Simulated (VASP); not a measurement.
# RPA total energies of TiSe2, part 3 of 6

How do cheaper functionals compare with the RPA for TiSe2, and at what cost? The scan starts from a database cell, scaled to the smallest volume of the series. The cell is of the CdI2 type, one of the forms listed for this formula. The start is a cell from a database of measured crystal structures.

VASP 6.6.1, plane waves and PAW; the level of theory is named at each step.

Still holding for the runs below: This run has no spin polarisation, although Ti can carry a moment.

So far. Step 8 (Orbitals, volume ratio 0.97): The run ends at a pressure of 3.98 GPa, with forces up to 0.46 eV/Å. Step 9 (Exact exchange, volume ratio 0.97): The Hartree-Fock energy on these orbitals is -12.8463 eV an atom.

## Step 10: Empty bands, volume ratio 0.97

This step: PBE, no spin polarisation; plane waves and PAW (Se_GW, Ti_sv_GW) (VASP 6.6.1).

The empty bands are made again, for the run that follows.

INCAR reads:

```
SYSTEM = TiSe2
PREC = Accurate
ENCUT = 430
ISMEAR = 0
SIGMA = 0.05
LREAL = .FALSE.
GGA = PE
NBANDS = 1236
ALGO = Exact
NELM = 1
LWAVE = .TRUE.
LCHARG = .FALSE.
```

POSCAR reads:

```
TiSe2
1.0
    3.5002803861      0.0000000000      0.0000000000
   -1.7501401931      3.0313317348      0.0000000000
    0.0000000000      0.0000000000      5.9433493887
Se Ti
2 1
Direct
    0.6666666667      0.3333333333      0.7448000000
    0.3333333333      0.6666666667      0.2552000000
    0.0000000000      0.0000000000      0.0000000000
```

KPOINTS reads:

```
Automatic mesh
0
Gamma
5 5 3
0 0 0
```

Potentials, in the order of the species: Se_GW and Ti_sv_GW (PBE family, release 64).

Launch:

```sh
> mpirun -np 4 vasp_std
```

The program printed:

```text
[banner, memory and clock lines left out]
running    4 mpi-ranks, on    1 nodes
[...]
LDA part: xc-table for (Slater+PW92), standard interpolation
 found WAVECAR, reading the header
  number of bands has changed, file:    18 present:  1236
  trying to continue reading WAVECAR, but it might fail
 POSCAR, INCAR and KPOINTS ok, starting setup
[...]
reading WAVECAR
 random initialization beyond band           18
 the WAVECAR file was read successfully
 initial charge from wavefunction
 entering main loop
       N       E                     dE             d eps       ncg     rms          rms(c)
DIA:   1    -0.203309004453E+02   -0.20331E+02    0.00000E+00     0   0.000E+00
   1 F= -.20330900E+02 E0= -.20330130E+02  d E =-.154181E-02
 writing wavefunctions
```

Elapsed: 13 s, on 4 MPI ranks of Intel Xeon 6975P-C (Granite Rapids), shared host; peak memory 1.3 GiB; 51 s of CPU time.

Parts of OUTCAR (step 10):

```text
  Total        1.2638715      1.2638715      2.1665801     -0.0000000     -0.0000000     -0.0000000
  in kB       32.1104173     32.1104173     55.0449877     -0.0000000     -0.0000000     -0.0000000
  external PRESSURE =      39.7552741 kB  Pullay stress =       0.0000000 kB

 POSITION                                       TOTAL-FORCE (eV/Angst)
 -----------------------------------------------------------------------------------
      1.75014      1.01044      4.42661         0.000000     -0.000000     -0.463731
     -0.00000      2.02089      1.51674        -0.000000      0.000000      0.463731
      0.00000      0.00000      0.00000         0.000000      0.000000      0.000000
 -----------------------------------------------------------------------------------
    total drift:                               -0.000000     -0.000000      0.000000

  FREE ENERGIE OF THE ION-ELECTRON SYSTEM (eV)
  ---------------------------------------------------
  free  energy   TOTEN  =       -20.3309004453 eV

  energy  without entropy=      -20.3293586385  energy(sigma->0) =      -20.33012954

[... 1 part as in an earlier step ...]

[... 2 further parts left out ...]
[key lines of the parts left out:]
E-fermi :   5.1606
```

WAVECAR now holds 1236 bands for 24 electrons.

## Step 11: RPA correlation, volume ratio 0.97

This step: RPA correlation on PBE orbitals, no spin polarisation; plane waves and PAW (Se_GW, Ti_sv_GW) (VASP 6.6.1).

RPA correlation at this point.

INCAR reads:

```
SYSTEM = TiSe2
PREC = Accurate
ENCUT = 430
ISMEAR = 0
SIGMA = 0.05
LREAL = .FALSE.
GGA = PE
NBANDS = 1236
ALGO = ACFDT
ENCUTGW = 200
NOMEGA = 16
PRECFOCK = Fast
LWAVE = .FALSE.
LCHARG = .FALSE.
```

POSCAR is that of step 10.

KPOINTS is that of step 10.

Launch:

```sh
> mpirun -np 4 vasp_std
```

The program printed:

```text
[banner, memory and clock lines left out]
running    4 mpi-ranks, on    1 nodes
[...]
LDA part: xc-table for (Slater+PW92), standard interpolation
 found WAVECAR, reading the header
 POSCAR, INCAR and KPOINTS ok, starting setup
[...]
reading WAVECAR
 the WAVECAR file was read successfully
 initial charge from wavefunction
 available memory per node:     61.20 GB, setting MAXMEM to     62670

 The Fermi energy was updated, please check that it is located mid-gap
 values below the HOMO (VB) or above the LUMO (CB) will cause erroneous energies
 E-fermi :   5.1969

 [... a notice as in an earlier step ...]

 set NWRITE>2 for more details about minimax calculation
 number of imaginary grid points requested:      16
 number of distinct grids requested:  1
 quadrature errors minimized for energies in [ 0.405E-01, 0.469E+03 ]
 bosonic grid (T=0, re) determined with error: 0.2834E-05
 bosonic grid (re): 0.2834E-05
       0.0098       0.0318       0.0625       0.1108       0.1924
[...]
NQ=   6    0.0000    0.0000    0.3333,
|.........|.........|.........|.........
 performed     107044000 updates of chi_q(r,r)
 total number of BLAS operations     136094.17 Gflops
NQ=   7    0.2000    0.0000    0.3333,
|.........|.........|.........|.........
 performed     124885000 updates of chi_q(r,r)
 total number of BLAS operations     159505.39 Gflops
NQ=   8    0.0000    0.2000    0.3333,
|.........|.........|.........|.........
 performed     142726000 updates of chi_q(r,r)
 total number of BLAS operations     182916.62 Gflops
NQ=   9    0.4000   -0.0000    0.3333,
|.........|.........|.........|.........
 performed     160567000 updates of chi_q(r,r)
 total number of BLAS operations     206212.54 Gflops
NQ=  10    0.0000    0.4000    0.3333,
|.........|.........|.........|.........
 performed     178408000 updates of chi_q(r,r)
 total number of BLAS operations     229508.48 Gflops
NQ=  11    0.2000    0.2000    0.3333,
|.........|.........|.........|.........
 performed     196249000 updates of chi_q(r,r)
 total number of BLAS operations     253384.45 Gflops
NQ=  12    0.4000    0.2000    0.3333,
|.........|.........|.........|.........
 performed     214090000 updates of chi_q(r,r)
 total number of BLAS operations     277260.38 Gflops
 entering main loop
```

Wall time 29 min (4 MPI ranks); peak memory 2.8 GiB; 1.9 h of CPU time.

OUTCAR, selected parts (step 11):

```text
      cutoff energy     smooth cutoff   RPA   correlation   Hartree contr. to MP2
---------------------------------------------------------------------------------
            200.000           160.000      -36.1767473707      -76.2580673167
            190.476           152.381      -35.8321853537      -75.8293893406
            181.406           145.125      -35.4762563681      -75.3816632958
            172.768           138.214      -35.1098782773      -74.9155901883
            164.541           131.632      -34.7313408958      -74.4286508279
            156.705           125.364      -34.3440103915      -73.9245633047
            149.243           119.394      -33.9443545633      -73.3984624804
            142.136           113.709      -33.5361239654      -72.8550307602
  linear regression

[... 2 parts as in an earlier step ...]

[... 2 further parts left out ...]
[key lines of the parts left out:]
E-fermi :   5.1969
```

Extrapolated by the program to an infinite response cutoff, the correlation energy is -13.354 eV an atom, +20 meV against the point before.

## Step 12: Orbitals for comparison: HSE06, volume ratio 0.97

This step: PBE, no spin polarisation; plane waves and PAW (Se_GW, Ti_sv_GW) (VASP 6.6.1).

Starting orbitals, as before.

INCAR reads:

```
SYSTEM = TiSe2
PREC = Accurate
ENCUT = 430
EDIFF = 1E-05
NELM = 100
ISMEAR = 0
SIGMA = 0.05
LREAL = .FALSE.
ALGO = Normal
GGA = PE
NBANDS = 18
LORBIT = 11
LWAVE = .TRUE.
LCHARG = .FALSE.
KPAR = 4
```

POSCAR is that of step 11.

KPOINTS is that of step 11.

Launch:

```sh
> mpirun -np 4 vasp_std
```

The program printed:

```text
[... set-up lines as in an earlier step ...]
 entering main loop
       N       E                     dE             d eps       ncg     rms          rms(c)
[... 13 cycles as in an earlier step ...]
DAV:  14    -0.203308998313E+02   -0.11531E-05   -0.59116E-06   304   0.281E-02
   1 F= -.20330900E+02 E0= -.20330129E+02  d E =-.154182E-02
 writing wavefunctions
```

Elapsed: 2.8 s, on 4 MPI ranks; peak memory 0.62 GiB; 9.2 s of CPU time.

From OUTCAR (step 12):

```text
  Total        1.2576002      1.2576002      2.1581091     -0.0000000     -0.0000000     -0.0000000
  in kB       31.9510867     31.9510867     54.8297698     -0.0000000     -0.0000000     -0.0000000
  external PRESSURE =      39.5773144 kB  Pullay stress =       0.0000000 kB

 POSITION                                       TOTAL-FORCE (eV/Angst)
 -----------------------------------------------------------------------------------
      1.75014      1.01044      4.42661         0.000000     -0.000000     -0.461875
     -0.00000      2.02089      1.51674        -0.000000      0.000000      0.461875
      0.00000      0.00000      0.00000        -0.000000      0.000000      0.000000
 -----------------------------------------------------------------------------------
    total drift:                               -0.000000     -0.000000      0.000000

  FREE ENERGIE OF THE ION-ELECTRON SYSTEM (eV)
  ---------------------------------------------------
  free  energy   TOTEN  =       -20.3308998313 eV

  energy  without entropy=      -20.3293580086  energy(sigma->0) =      -20.33012892

[... 2 parts as in an earlier step ...]

[... 1 further part left out ...]
[key lines of the parts left out:]
E-fermi :   5.1608
```

The run ends at a pressure of 3.96 GPa, with forces up to 0.46 eV/Å.

## Step 13: Comparison: HSE06, volume ratio 0.97

This step: HSE06, no spin polarisation; plane waves and PAW (Se_GW, Ti_sv_GW) (VASP 6.6.1).

The comparison at this point.

INCAR reads:

```
SYSTEM = TiSe2
PREC = Accurate
ENCUT = 430
EDIFF = 1E-06
NELM = 100
ISMEAR = 0
SIGMA = 0.05
LREAL = .FALSE.
ALGO = Normal
LHFCALC = .TRUE.
AEXX = 0.25
GGA = PE
HFSCREEN = 0.2
LASPH = .TRUE.
NBANDS = 18
PRECFOCK = Fast
LWAVE = .FALSE.
LCHARG = .FALSE.
KPAR = 4
```

POSCAR is that of step 12.

KPOINTS is that of step 12.

The run starts from files that an earlier step left in the folder.

Launch:

```sh
> mpirun -np 4 vasp_std
```

The program printed:

```text
[... set-up lines as in an earlier step ...]
 entering main loop
       N       E                     dE             d eps       ncg     rms          rms(c)
DAV:   1    -0.244621841900E+02   -0.24462E+02   -0.23445E+00   658   0.244E+01    0.299E+00
DAV:   2    -0.242192331080E+02    0.24295E+00   -0.17755E+00   588   0.202E+01    0.161E+00
DAV:   3    -0.242228559608E+02   -0.36229E-02   -0.26347E-01   628   0.935E+00    0.302E-01
DAV:   4    -0.242420297215E+02   -0.19174E-01   -0.24890E-02   666   0.117E+00    0.541E-01
[...]
DAV:  11    -0.242365640572E+02    0.51223E-08   -0.50522E-05   678   0.997E-02    0.170E-02
DAV:  12    -0.242365614014E+02    0.26557E-05   -0.26823E-05   608   0.902E-02    0.676E-03
DAV:  13    -0.242365622842E+02   -0.88275E-06   -0.89068E-07   282   0.203E-02
   1 F= -.24236562E+02 E0= -.24235141E+02  d E =-.284242E-02
```

The job ended after 2 min (4 MPI ranks; peak memory 1 GiB).

From OUTCAR (step 13):

```text
 POSITION                                       TOTAL-FORCE (eV/Angst)
 -----------------------------------------------------------------------------------
      1.75014      1.01044      4.42661        -0.000000      0.000000     -0.028945
     -0.00000      2.02089      1.51674         0.000000     -0.000000      0.028945
      0.00000      0.00000      0.00000        -0.000000      0.000000      0.000000
 -----------------------------------------------------------------------------------
    total drift:                                0.000001      0.000002      0.000001

  FREE ENERGIE OF THE ION-ELECTRON SYSTEM (eV)
  ---------------------------------------------------
  free  energy   TOTEN  =       -24.2365622842 eV

  energy  without entropy=      -24.2337198656  energy(sigma->0) =      -24.23514107

[... 2 parts as in an earlier step ...]

[... 1 further part left out ...]
[key lines of the parts left out:]
E-fermi :   5.1959
```

Its energy is -8.0784 eV an atom, on a zero of its own.

## Step 14: Orbitals, volume ratio 1

This step: PBE, no spin polarisation; plane waves and PAW (Se_GW, Ti_sv_GW) (VASP 6.6.1).

The same chain follows at a volume ratio of 1.

INCAR reads:

```
SYSTEM = TiSe2
PREC = Accurate
ENCUT = 430
EDIFF = 1E-08
NELM = 100
ISMEAR = 0
SIGMA = 0.05
LREAL = .FALSE.
ALGO = Normal
GGA = PE
NBANDS = 18
LORBIT = 11
LWAVE = .TRUE.
LCHARG = .FALSE.
KPAR = 4
```

POSCAR reads:

```
TiSe2
1.0
    3.5360000000      0.0000000000      0.0000000000
   -1.7680000000      3.0622658278      0.0000000000
    0.0000000000      0.0000000000      6.0040000000
Se Ti
2 1
Direct
    0.6666666667      0.3333333333      0.7448000000
    0.3333333333      0.6666666667      0.2552000000
    0.0000000000      0.0000000000      0.0000000000
```

KPOINTS is that of step 13.

Launch:

```sh
> mpirun -np 4 vasp_std
```

The program printed:

```text
[... set-up lines as in an earlier step ...]
 entering main loop
       N       E                     dE             d eps       ncg     rms          rms(c)
DAV:   1     0.193916190539E+03    0.19392E+03   -0.10575E+04   496   0.110E+03
DAV:   2    -0.561125311894E+01   -0.19953E+03   -0.19453E+03   694   0.459E+02
DAV:   3    -0.255130895119E+02   -0.19902E+02   -0.19299E+02   726   0.141E+02
DAV:   4    -0.258562428876E+02   -0.34315E+00   -0.34169E+00   664   0.164E+01
[...]
DAV:  17    -0.203645288443E+02   -0.51456E-07   -0.30876E-07   688   0.413E-03    0.349E-04
DAV:  18    -0.203645288614E+02   -0.17127E-07   -0.35292E-08   390   0.242E-03    0.258E-04
DAV:  19    -0.203645288519E+02    0.95251E-08   -0.86442E-09   312   0.176E-03
   1 F= -.20364529E+02 E0= -.20363744E+02  d E =-.156964E-02
 writing wavefunctions
```

Run time: 3.2 s. Hardware: 4 MPI ranks; peak memory 0.63 GiB; 11 s of CPU time.

From OUTCAR (step 14):

```text
  Total        0.1937768      0.1937768      1.0807180     -0.0000000      0.0000000     -0.0000000
  in kB        4.7754734      4.7754734     26.6334334     -0.0000000      0.0000000     -0.0000000
  external PRESSURE =      12.0614601 kB  Pullay stress =       0.0000000 kB

 POSITION                                       TOTAL-FORCE (eV/Angst)
 -----------------------------------------------------------------------------------
      1.76800      1.02076      4.47178         0.000000      0.000000     -0.145865
     -0.00000      2.04151      1.53222        -0.000000      0.000000      0.145865
      0.00000      0.00000      0.00000         0.000000      0.000000      0.000000
 -----------------------------------------------------------------------------------
    total drift:                               -0.000000     -0.000000      0.000000

  FREE ENERGIE OF THE ION-ELECTRON SYSTEM (eV)
  ---------------------------------------------------
  free  energy   TOTEN  =       -20.3645288519 eV

  energy  without entropy=      -20.3629592121  energy(sigma->0) =      -20.36374403

[... 1 part as in an earlier step ...]

[... 2 further parts left out ...]
[key lines of the parts left out:]
E-fermi :   4.8522
```

The run ends at a pressure of 1.21 GPa, with forces up to 0.15 eV/Å.

## Step 15: Exact exchange, volume ratio 1

This step: Hartree-Fock energy on PBE orbitals, no spin polarisation; plane waves and PAW (Se_GW, Ti_sv_GW) (VASP 6.6.1).

Exact exchange at this point.

INCAR reads:

```
SYSTEM = TiSe2
PREC = Accurate
ENCUT = 430
ISMEAR = 0
SIGMA = 0.05
LREAL = .FALSE.
GGA = PE
NBANDS = 18
ALGO = Eigenval
NELM = 1
LHFCALC = .TRUE.
AEXX = 1
ALDAC = 0
AGGAC = 0
PRECFOCK = Normal
LWAVE = .FALSE.
LCHARG = .FALSE.
```

POSCAR is that of step 14.

KPOINTS is that of step 14.

The WAVECAR or CHGCAR of an earlier step is read.

Launch:

```sh
> mpirun -np 4 vasp_std
```

The program printed:

```text
[... set-up lines as in an earlier step ...]
 entering main loop
       N       E                     dE             d eps       ncg     rms          rms(c)
EIG:   1    -0.385995388817E+02   -0.38600E+02    0.00000E+00     0   0.000E+00
   1 F= -.38599539E+02 E0= -.38598754E+02  d E =-.156964E-02
```

Wall time 36 s (4 MPI ranks); peak memory 0.52 GiB; 2.3 min of CPU time.

From OUTCAR (step 15):

```text
 POSITION                                       TOTAL-FORCE (eV/Angst)
 -----------------------------------------------------------------------------------
      1.76800      1.02076      4.47178        -0.000000      0.000000      0.530918
     -0.00000      2.04151      1.53222         0.000000     -0.000000     -0.530918
      0.00000      0.00000      0.00000         0.000000      0.000000      0.000000
 -----------------------------------------------------------------------------------
    total drift:                               -0.000000     -0.000000     -0.000000

  FREE ENERGIE OF THE ION-ELECTRON SYSTEM (eV)
  ---------------------------------------------------
  free  energy   TOTEN  =       -38.5995388817 eV

  energy  without entropy=      -38.5979692420  energy(sigma->0) =      -38.59875406

[... 2 parts as in an earlier step ...]

[... 1 further part left out ...]
[key lines of the parts left out:]
E-fermi :   4.8522
```

The Hartree-Fock energy on these orbitals is -12.8665 eV an atom.

## Step 16: Empty bands, volume ratio 1

This step: PBE, no spin polarisation; plane waves and PAW (Se_GW, Ti_sv_GW) (VASP 6.6.1).

The empty bands are made again, for the run that follows.

INCAR reads:

```
SYSTEM = TiSe2
PREC = Accurate
ENCUT = 430
ISMEAR = 0
SIGMA = 0.05
LREAL = .FALSE.
GGA = PE
NBANDS = 1284
ALGO = Exact
NELM = 1
LWAVE = .TRUE.
LCHARG = .FALSE.
```

POSCAR is that of step 15.

KPOINTS is that of step 15.

Launch:

```sh
> mpirun -np 4 vasp_std
```

The program printed:

```text
[banner, memory and clock lines left out]
running    4 mpi-ranks, on    1 nodes
[...]
LDA part: xc-table for (Slater+PW92), standard interpolation
 found WAVECAR, reading the header
  number of bands has changed, file:    18 present:  1284
  trying to continue reading WAVECAR, but it might fail
 POSCAR, INCAR and KPOINTS ok, starting setup
[...]
reading WAVECAR
 random initialization beyond band           18
 the WAVECAR file was read successfully
 initial charge from wavefunction
 entering main loop
       N       E                     dE             d eps       ncg     rms          rms(c)
DIA:   1    -0.203645288469E+02   -0.20365E+02    0.00000E+00     0   0.000E+00
   1 F= -.20364529E+02 E0= -.20363744E+02  d E =-.156964E-02
 writing wavefunctions
```

Run time: 15 s. Hardware: 4 MPI ranks; peak memory 1.4 GiB; 59 s of CPU time.

OUTCAR, selected parts (step 16):

```text
  Total        0.1931504      0.1931504      1.0794543      0.0000000      0.0000000      0.0000000
  in kB        4.7600366      4.7600366     26.6022883      0.0000000      0.0000000      0.0000000
  external PRESSURE =      12.0407871 kB  Pullay stress =       0.0000000 kB

 POSITION                                       TOTAL-FORCE (eV/Angst)
 -----------------------------------------------------------------------------------
      1.76800      1.02076      4.47178         0.000000     -0.000000     -0.145941
     -0.00000      2.04151      1.53222        -0.000000      0.000000      0.145941
      0.00000      0.00000      0.00000        -0.000000      0.000000      0.000000
 -----------------------------------------------------------------------------------
    total drift:                               -0.000000     -0.000000      0.000000

  FREE ENERGIE OF THE ION-ELECTRON SYSTEM (eV)
  ---------------------------------------------------
  free  energy   TOTEN  =       -20.3645288469 eV

  energy  without entropy=      -20.3629592021  energy(sigma->0) =      -20.36374402

[... 1 part as in an earlier step ...]

[... 2 further parts left out ...]
[key lines of the parts left out:]
E-fermi :   4.8522
```

WAVECAR now holds 1284 bands for 24 electrons.

(Part 3 of 6 ends here.)

[Lines on the potential files, build, host, timing and source positions are cut from VASP's logs without a mark.]

[Logs are printed without paths, hosts, clocks, repeated set-up lines and the standing remarks that a program may print on its own settings, such as how far it seeks lower states.]

[Hosts, paths, dates, database ids (printed as entryN), source tags and the programs' standing remarks are cut or masked in the printed files.]

[Pressures printed for these runs are not shown converged in the cutoff: they can be off by several GPa and have the wrong sign.]
